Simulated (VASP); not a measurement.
# ScIr (P1) in VASP: reference runs

How does ScIr come out in PBE? The cell is run as given.

Program: VASP 6.6.1. These are calculated values, not measurements. Logs are shortened: lines on timing, memory, paths and dates and some standing lists are left out, and cuts for length are marked.

## 1. The undisturbed crystal

The typed cell holds 2 atoms: a = 3.206 Å, b = 3.206 Å, c = 3.206 Å, α = 90.00°, β = 90.00°, γ = 90.00°.

## 2. Single point, PBE (all atoms moved at random, sigma 0.15 Å a component)

INCAR reads:

```
ALGO = Normal ; EDIFF = 1E-7
ENCUT = 520 ; GGA = PE
ISIF = 2 ; ISMEAR = -1
LASPH = T ; LCHARG = F
LREAL = F ; LWAVE = F
NBANDS = 17 ; NELM = 100
PREC = Accurate ; SIGMA = 0.05
```

KPOINTS reads:

```
k-points
0
Gamma
  8 8 8
```

POSCAR reads:

```
ScIr
1.0
    3.2060000000      0.0000000000      0.0000000000
    0.0000000000      3.2060000000      0.0000000000
    0.0000000000      0.0000000000      3.2060000000
Sc Ir
1 1
Direct
    0.6072144500      0.5132379000      0.5506023100
    0.8927855500      0.9867621000      0.9493976900
```

Potentials or basis: VASP PAW PBE potentials, release 64 (Sc_sv, Ir).

On the command line:

```
cat potpaw_PBE.64/Sc_sv/POTCAR potpaw_PBE.64/Ir/POTCAR > POTCAR
mpirun -np 1 vasp_std > vasp.out
```

OUTCAR:

```text
EDIFF = 1E-7
   ENCUT = 520
   GGA = PE
   ISIF = 2
   ISMEAR = -1
   LASPH = T
   LREAL = F
   NELM = 100
   PREC = Accurate

 ion  position               nearest neighbor table
   1  0.607  0.513  0.551-   2 2.19   2 2.31   2 2.62   2 2.72   2 3.03   2 3.12   2 3.36
   2  0.893  0.987  0.949-   1 2.19   1 2.31   1 2.62   1 2.72   1 3.03   1 3.12   1 3.36

  LATTYP: Found a simple cubic cell.
 ALAT       =     3.2060000000

  Lattice vectors:

 A1 = (   3.2060000000,   0.0000000000,   0.0000000000)
 A2 = (   0.0000000000,   3.2060000000,   0.0000000000)
 A3 = (   0.0000000000,   0.0000000000,   3.2060000000)

Analysis of symmetry for initial positions (statically):
=====================================================================
 Subroutine PRICEL returns:
 Original cell was already a primitive cell.

 Routine SETGRP: Setting up the symmetry group for a
 simple cubic supercell.

 Subroutine GETGRP returns: Found  1 space group operations
 (whereof  1 operations were pure point group operations)
 out of a pool of 48 trial point group operations.

The static configuration has the point symmetry C_1 .

Analysis of symmetry for dynamics (positions and initial velocities):
=====================================================================
 Subroutine PRICEL returns:
 Original cell was already a primitive cell.

 Routine SETGRP: Setting up the symmetry group for a
 simple cubic supercell.

 Subroutine GETGRP returns: Found  1 space group operations
 (whereof  1 operations were pure point group operations)
 out of a pool of 48 trial point group operations.

The dynamic configuration has the point symmetry C_1 .

 Subroutine INISYM returns: Found  1 space group operations
 (whereof  1 operations are pure point group operations),
 and found     1 'primitive' translations

----------------------------------------------------------------------------------------

                                     Primitive cell

  volume of cell :      32.9527

  direct lattice vectors                    reciprocal lattice vectors
     3.206000000  0.000000000  0.000000000     0.311915159  0.000000000  0.000000000
     0.000000000  3.206000000  0.000000000     0.000000000  0.311915159  0.000000000
     0.000000000  0.000000000  3.206000000     0.000000000  0.000000000  0.311915159

  length of vectors
     3.206000000  3.206000000  3.206000000     0.311915159  0.311915159  0.311915159

  position of ions in fractional coordinates (direct lattice)
     0.607214450  0.513237900  0.550602310
     0.892785550  0.986762100  0.949397690

  ion indices of the primitive-cell ions
   primitive index   ion index
                 1           1
                 2           2

----------------------------------------------------------------------------------------

 KPOINTS: k-points

Automatic generation of k-mesh.
 Grid dimensions read from file:
 generate k-points for:    8    8    8

 Generating k-lattice:

  Cartesian coordinates                     Fractional coordinates (reciprocal lattice)
     0.038989395  0.000000000  0.000000000     0.125000000  0.000000000  0.000000000
     0.000000000  0.038989395  0.000000000     0.000000000  0.125000000  0.000000000
     0.000000000  0.000000000  0.038989395     0.000000000  0.000000000  0.125000000

  Length of vectors
     0.038989395  0.038989395  0.038989395

  Shift w.r.t. Gamma in fractional coordinates (k-lattice)
     0.000000000  0.000000000  0.000000000

 Subroutine IBZKPT returns following result:
 ===========================================

 Found    260 irreducible k-points:

 Following reciprocal coordinates:
            Coordinates               Weight
  0.000000  0.000000  0.000000      1.000000
  0.125000  0.000000  0.000000      2.000000
  0.000000  0.125000  0.000000      2.000000
  0.000000  0.000000  0.125000      2.000000
  0.250000  0.000000  0.000000      2.000000
  0.000000  0.250000  0.000000      2.000000
[... 16 lines left out ...]
 -0.125000  0.250000  0.000000      2.000000
 -0.250000  0.000000  0.125000      2.000000
 [... further k-points ...]
   k-points           NKPTS =    260   k-points in BZ     NKDIM =    260   number of bands    NBANDS=     17
   number of dos      NEDOS =    301   number of ions     NIONS =      2
   total plane-waves  NPLWV =  13824
   dimension x,y,z NGX =    24 NGY =   24 NGZ =   24
   dimension x,y,z NGXF=    48 NGYF=   48 NGZF=   48
   ions per type =               1   1
   NGX,Y,Z   is equivalent  to a cutoff of  12.45, 12.45, 12.45 a.u.
   NGXF,Y,Z  is equivalent  to a cutoff of  24.89, 24.89, 24.89 a.u.
 SYSTEM =  unknown system
   PREC   = accura    normal or accurate (medium, high low for compatibility)
   ISTART =      0    job   : 0-new  1-cont  2-samecut
   ICHARG =      2    charge: 1-file 2-atom 10-const
   ISPIN  =      1    spin polarized calculation?
   LNONCOLLINEAR =      F non collinear calculations
   LSORBIT =      F    spin-orbit coupling
   LASPH  =      T    aspherical Exc in radial PAW
   ENCUT  =  520.0 eV  38.22 Ry    6.18 a.u.   5.96  5.96  5.96*2*pi/ulx,y,z
   NELM   =    100;   NELMIN=  2; NELMDL= -5     # of ELM steps
   EDIFF  = 0.1E-06   stopping-criterion for ELM
   LREAL  =      F    real-space projection
   EDIFFG = 0.1E-05   stopping-criterion for IOM
   NSW    =      0    number of steps for IOM
   IBRION =     -1    ionic relax: 0-MD 1-quasi-New 2-CG
   NFREE  =      0    steps in history (QN), initial steepest desc. (CG)
   ISIF   =      2    stress and relaxation
   ISYM   =      2    0-nonsym 1-usesym 2-fastsym
   POTIM  = 0.5000    time-step for ionic-motion
   TEBEG  =    0.0;   TEEND  =   0.0 temperature during run
   PSTRESS=    0.0 pullay stress
   NELECT =      20.0000    total number of electrons
   NUPDOWN=      -1.0000    fix difference up-down
   EMIN   =  10.00;   EMAX   =-10.00  energy-range for DOS
   EFERMI =   0.00;   METHOD = LEGACY
   ISMEAR =    -1;   SIGMA  =   0.05  broadening in eV -4-tet -1-fermi 0-gaus
   EFERMI_NEDOS =   21; number of points for ismear=-14 and -15
   IALGO  =     38    algorithm
   IMIX   =      4    mixing-type and parameters
     AMIX     =   0.40;   BMIX     =  1.00
     AMIX_MAG =   1.60;   BMIX_MAG =  1.00
  volume/ion in A,a.u.               =      16.48       111.19
  Fermi-wavevector in a.u.,A,eV,Ry     =   1.386079  2.619309 26.139716  1.921215
  Thomas-Fermi vector in A             =   2.510429
   LORBIT       =      0    0 simple, 1 ext, 2 COOP (PROOUT), +10 PAW based schemes
   GGA     = PE    functional components
   LHFCALC =     F    Hartree Fock is set to
   AEXX    =    0.0000 exact exchange contribution
   IVDW    =     0    specifies the selected vdW correction
   LEPSILON=     F    determine dielectric tensor
   LRPA    =     F    only Hartree local field effects (RPA)
 non-spin polarized calculation
  energy-cutoff  :      520.00
  volume of cell :       32.95
 maximum number of plane-waves:       912
   NGX = 11   NGY = 11   NGZ = 11

 number of electron      19.9999998 magnetization

 Free energy of the ion-electron system (eV)
  ---------------------------------------------------
  ext. energy  EPLUGINS =         0.00000000
  ---------------------------------------------------
  free energy    TOTEN  =       -14.91506878 eV

  energy without entropy =      -14.90635322  energy(sigma->0) =      -14.91071100

 E-fermi :   7.1023     XC(G=0): -12.1427

 val. band max:        7.1001033850   @ k =  -0.3750   0.5000   0.1250
 cond. band min:       7.1117854586   @ k =   0.5000   0.2500   0.5000
 fundamental gap:      0.0116820736
 Fermi energy:         7.1023493613

 k-point     1 :       0.0000    0.0000    0.0000
  band No.  band energies     occupation
      1     -41.4393      2.00000
      2     -20.1791      2.00000
      3     -20.0881      2.00000
      4     -20.0291      2.00000
      5      -0.3513      2.00000
      6       1.6138      2.00000
[... 9 lines left out ...]
     16      16.0707      0.00000
     17      17.1816      0.00000

 k-point     2 :       0.1250    0.0000    0.0000
  band No.  band energies     occupation
      1     -41.4349      2.00000
      2     -20.2047      2.00000
      3     -20.0924      2.00000
      4     -20.0388      2.00000
      5      -0.0489      2.00000
      6       1.6697      2.00000
[... 9 lines left out ...]
     16      16.8456      0.00000
     17      17.2243      0.00000

 k-point     3 :       0.0000    0.1250    0.0000
  band No.  band energies     occupation
      1     -41.4338      2.00000
      2     -20.1911      2.00000
      3     -20.1218      2.00000
      4     -20.0241      2.00000
      5      -0.0408      2.00000
      6       1.8174      2.00000
[... 9 lines left out ...]
     16      14.8567      0.00000
     17      17.7468      0.00000

 k-point     4 :       0.0000    0.0000    0.1250
  band No.  band energies     occupation
      1     -41.4338      2.00000
      2     -20.2005      2.00000
      3     -20.0941      2.00000
      4     -20.0491      2.00000
      5      -0.0387      2.00000
      6       1.8136      2.00000
[... 9 lines left out ...]
     16      15.7616      0.00000
     17      17.1237      0.00000

 k-point     5 :       0.2500    0.0000    0.0000
  band No.  band energies     occupation
      1     -41.4242      2.00000
      2     -20.2893      2.00000
      3     -20.0977      2.00000
      4     -20.0426      2.00000
      5       0.7670      2.00000
      6       1.8091      2.00000
[... 9 lines left out ...]
     16      14.7667      0.00000
     17      18.5094      0.00000

 k-point     6 :       0.0000    0.2500    0.0000
  band No.  band energies     occupation
      1     -41.4203      2.00000
      2     -20.2744      2.00000
      3     -20.1454      2.00000
      4     -20.0137      2.00000
      5       0.7929      2.00000
      6       2.3148      2.00000
[... 9 lines left out ...]
     16      13.1209      0.00000
     17      18.4515      0.00000

 k-point     7 :       0.0000    0.0000    0.2500
  band No.  band energies     occupation
      1     -41.4204      2.00000
      2     -20.2858      2.00000
      3     -20.1134      2.00000
      4     -20.0569      2.00000
      5       0.8055      2.00000
      6       2.2475      2.00000
[... 9 lines left out ...]
     16      13.8926      0.00000
     17      18.9463      0.00000

 k-point     8 :       0.3750    0.0000    0.0000
  band No.  band energies     occupation
      1     -41.4134      2.00000
      2     -20.3858      2.00000
      3     -20.0974      2.00000
      4     -20.0383      2.00000
      5       1.7581      2.00000
      6       1.9560      2.00000
[... 9 lines left out ...]
     16      13.2801      0.00000
     17      19.4399      0.00000
[... 203 lines left out ...]
      1     -41.4289      2.00000
      2     -20.1983      2.00000
      3     -20.1387      2.00000
      4     -20.0424      2.00000
      5       0.2606      2.00000
      6       1.9995      2.00000
[... 9 lines left out ...]
     16      15.6295      0.00000
     17      16.3787      0.00000

 k-point    20 :       0.2500    0.1250    0.0000
  band No.  band energies     occupation
      1     -41.4190      2.00000
      2     -20.2868      2.00000
      3     -20.1353      2.00000
      4     -20.0433      2.00000
      5       1.0111      2.00000
      6       2.0428      2.00000
[... 9 lines left out ...]
     16      14.8260      0.00000
     17      17.3383      0.00000

 k-point    21 :       0.0000    0.2500    0.1250
  band No.  band energies     occupation
      1     -41.4164      2.00000
      2     -20.2836      2.00000
      3     -20.1549      2.00000
      4     -20.0307      2.00000
      5       0.9900      2.00000
      6       2.6121      2.00000
[... 9 lines left out ...]
     16      13.9072      0.00000
     17      17.3421      0.00000

 k-point    22 :       0.1250    0.0000    0.2500
  band No.  band energies     occupation
      1     -41.4161      2.00000
      2     -20.2939      2.00000
      3     -20.1127      2.00000
      4     -20.0856      2.00000
      5       1.0343      2.00000
      6       2.3754      2.00000
[... 9 lines left out ...]
     16      14.5197      0.00000
     17      17.6911      0.00000

 k-point    23 :      -0.1250    0.2500    0.0000
  band No.  band energies     occupation
      1     -41.4164      2.00000
      2     -20.2677      2.00000
      3     -20.1702      2.00000
      4     -20.0289      2.00000
      5       1.0495      2.00000
      6       2.3622      2.00000
[... 9 lines left out ...]
     16      13.7304      0.00000
     17      17.1670      0.00000

 k-point    24 :      -0.2500    0.0000    0.1250
  band No.  band energies     occupation
      1     -41.4191      2.00000
      2     -20.2837      2.00000
      3     -20.1092      2.00000
      4     -20.0760      2.00000
      5       1.0483      2.00000
      6       1.9526      2.00000
[... 9 lines left out ...]
     16      14.7607      0.00000
     17      16.8065      0.00000

 [... further k-points ...]
[... 5 lines left out ...]
  --------------------------------------------------------------------------------------
  -------------------------------------------------------------------------------------
  Total        2.1963157     11.5269063      8.8877117      1.0468548      1.0283736      3.1051082
  in kB      106.7861173    560.4447317    432.1255928     50.8986760     50.0001074    150.9721237
  external PRESSURE =     366.4521473 kB  Pullay stress =       0.0000000 kB

 VOLUME and BASIS-vectors are now :
 -----------------------------------------------------------------------------
  energy-cutoff  :      520.00
  volume of cell :       32.95
      direct lattice vectors                 reciprocal lattice vectors
     3.206000000  0.000000000  0.000000000     0.311915159  0.000000000  0.000000000
     0.000000000  3.206000000  0.000000000     0.000000000  0.311915159  0.000000000
     0.000000000  0.000000000  3.206000000     0.000000000  0.000000000  0.311915159

 POSITION                                       TOTAL-FORCE (eV/Angst)
 -----------------------------------------------------------------------------------
      1.94673      1.64544      1.76523        -4.716657     -1.387586     -4.276688
      2.86227      3.16356      3.04377         4.716657      1.387586      4.276688
 -----------------------------------------------------------------------------------
    total drift:                                0.000087      0.000114      0.000006

  FREE ENERGIE OF THE ION-ELECTRON SYSTEM (eV)
  ---------------------------------------------------
  free  energy   TOTEN  =       -14.9150687837 eV

  energy  without entropy=      -14.9063532152  energy(sigma->0) =      -14.91071100
```

Wall time 40 s (1 thread of Intel Xeon 6975P-C (Granite Rapids), shared host); peak memory 0.27 GiB.

What came out:

| Property | Result |
| --- | --- |
| Free energy | -14.9151 eV |
| Pressure | 36.6 GPa |
| Largest force | 6.516 eV/Å |
| Band gap on the k mesh | none (metal or under the smearing width) |

Forces on the atoms (eV/Å):
```
Sc  -4.717 -1.388 -4.277
Ir   4.717  1.388  4.277
```

Levels at points of the mesh, in eV from the Fermi level:
```csv
k point,band 6,band 7,band 8,band 9,band 10,band 11,band 12,band 13,band 14,band 15
"(0.00, 0.00, 0.00)",-5.49,-4.07,-2.84,-1.41,-1.29,0.49,3.05,3.59,4.25,6.19
"(0.50, 0.00, 0.00)",-4.86,-2.75,-2.48,-2.27,-2.22,0.18,1.65,2.71,3.81,5.58
"(0.00, 0.50, 0.00)",-4.49,-3.71,-3.27,-1.70,-1.53,-0.07,3.05,3.71,4.24,4.58
"(0.00, 0.00, 0.50)",-4.54,-3.27,-2.77,-2.30,-2.06,-0.02,2.76,3.40,4.04,4.97
"(0.50, 0.50, 0.00)",-4.79,-2.98,-2.78,-1.12,0.36,0.74,2.02,3.77,4.76,4.92
"(0.00, 0.50, 0.50)",-4.20,-2.40,-2.07,-1.15,-0.27,1.10,1.49,2.67,2.81,3.28
"(0.50, 0.00, 0.50)",-4.82,-3.22,-3.17,-0.66,0.33,0.79,1.78,4.81,4.99,5.14
"(0.50, 0.50, 0.50)",-3.65,-3.23,-1.12,-0.61,-0.21,0.29,0.72,4.36,4.62,4.73
```

Caveat: the pressure on the cell as given is tens of GPa; forces of over 1 eV/Å show positions far from the minimum, so gaps and moduli don't describe the material at rest. The run has no spin-orbit coupling, so splittings on Ir are missing.
